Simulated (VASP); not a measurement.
The system is SbAs.

```
Sb As
1.0
     2.03271    1.17359    3.71659
    -2.03271    1.17359    3.71659
     0.00000   -2.34718    3.71659
Sb As
1 1
Direct
  0.22910 0.22910 0.22910
  0.77090 0.77090 0.77090
```

The cell is a database's computed one.

| Item | Value |
| --- | --- |
| Program | VASP 6.6.1 |
| Task | relaxation of cell and atoms |
| Functional | PBEsol |
| Potentials or basis | VASP PAW PBE potentials, release 64 (Sb, As) |
| Cutoff | 600 eV |
| k mesh | 12 × 12 × 10 |
| Occupations | gaussian, width 0.03 eV |
| Spin | no spin polarisation |

At the start: pressure -1.5 GPa; volume 26.60 Å³/atom.

**Question.** Where does the relaxation end?

**Answer.** Over 11 steps the energy falls by 15.4 meV/atom and the volume is 25.02 Å³/atom (-5.9 %); space group R3m (No. 160, to 0.05 Å).

The path:
| step | energy change (eV) | largest force (eV/Å) | pressure (GPa) | volume (Å³) |
| --- | --- | --- | --- | --- |
| 1 | 0.0000 | 0.1635 | -1.46 | 53.20 |
| 2 | -0.0111 | 0.3055 | 0.43 | 51.35 |
| 3 | -0.0112 | 0.3168 | 0.57 | 51.22 |
| 4 | -0.0211 | 0.1856 | 0.44 | 50.72 |
| 5 | -0.0284 | 0.0302 | 0.42 | 49.79 |
| 6 | -0.0299 | 0.0550 | -0.35 | 50.32 |
| 7 | -0.0299 | 0.0533 | -0.30 | 50.29 |
| 8 | -0.0307 | 0.0117 | -0.04 | 50.15 |
| 9 | -0.0307 | 0.0188 | -0.01 | 50.13 |
| 10 | -0.0307 | 0.0141 | -0.02 | 50.11 |
| 11 | -0.0308 | 0.0018 | -0.02 | 50.04 |

Final structure:
```
Sb As
1.0
     2.03127    1.17276    3.50089
    -2.03127    1.17276    3.50089
     0.00000   -2.34551    3.50089
Sb As
1 1
Direct
  0.23422 0.23422 0.23422
  0.76577 0.76577 0.76577
```

Caveat: the PAW data sets were made with another functional, which shifts forces and pressure a little.

The PBEsol cell relaxation behind this (2 atoms in its input) took 5.7 min of wall time on one MPI rank of Intel Xeon 6975P-C (Granite Rapids). Launch command: `mpirun -np 1 vasp_std > vasp.out`. The host was shared, so the time is rough.
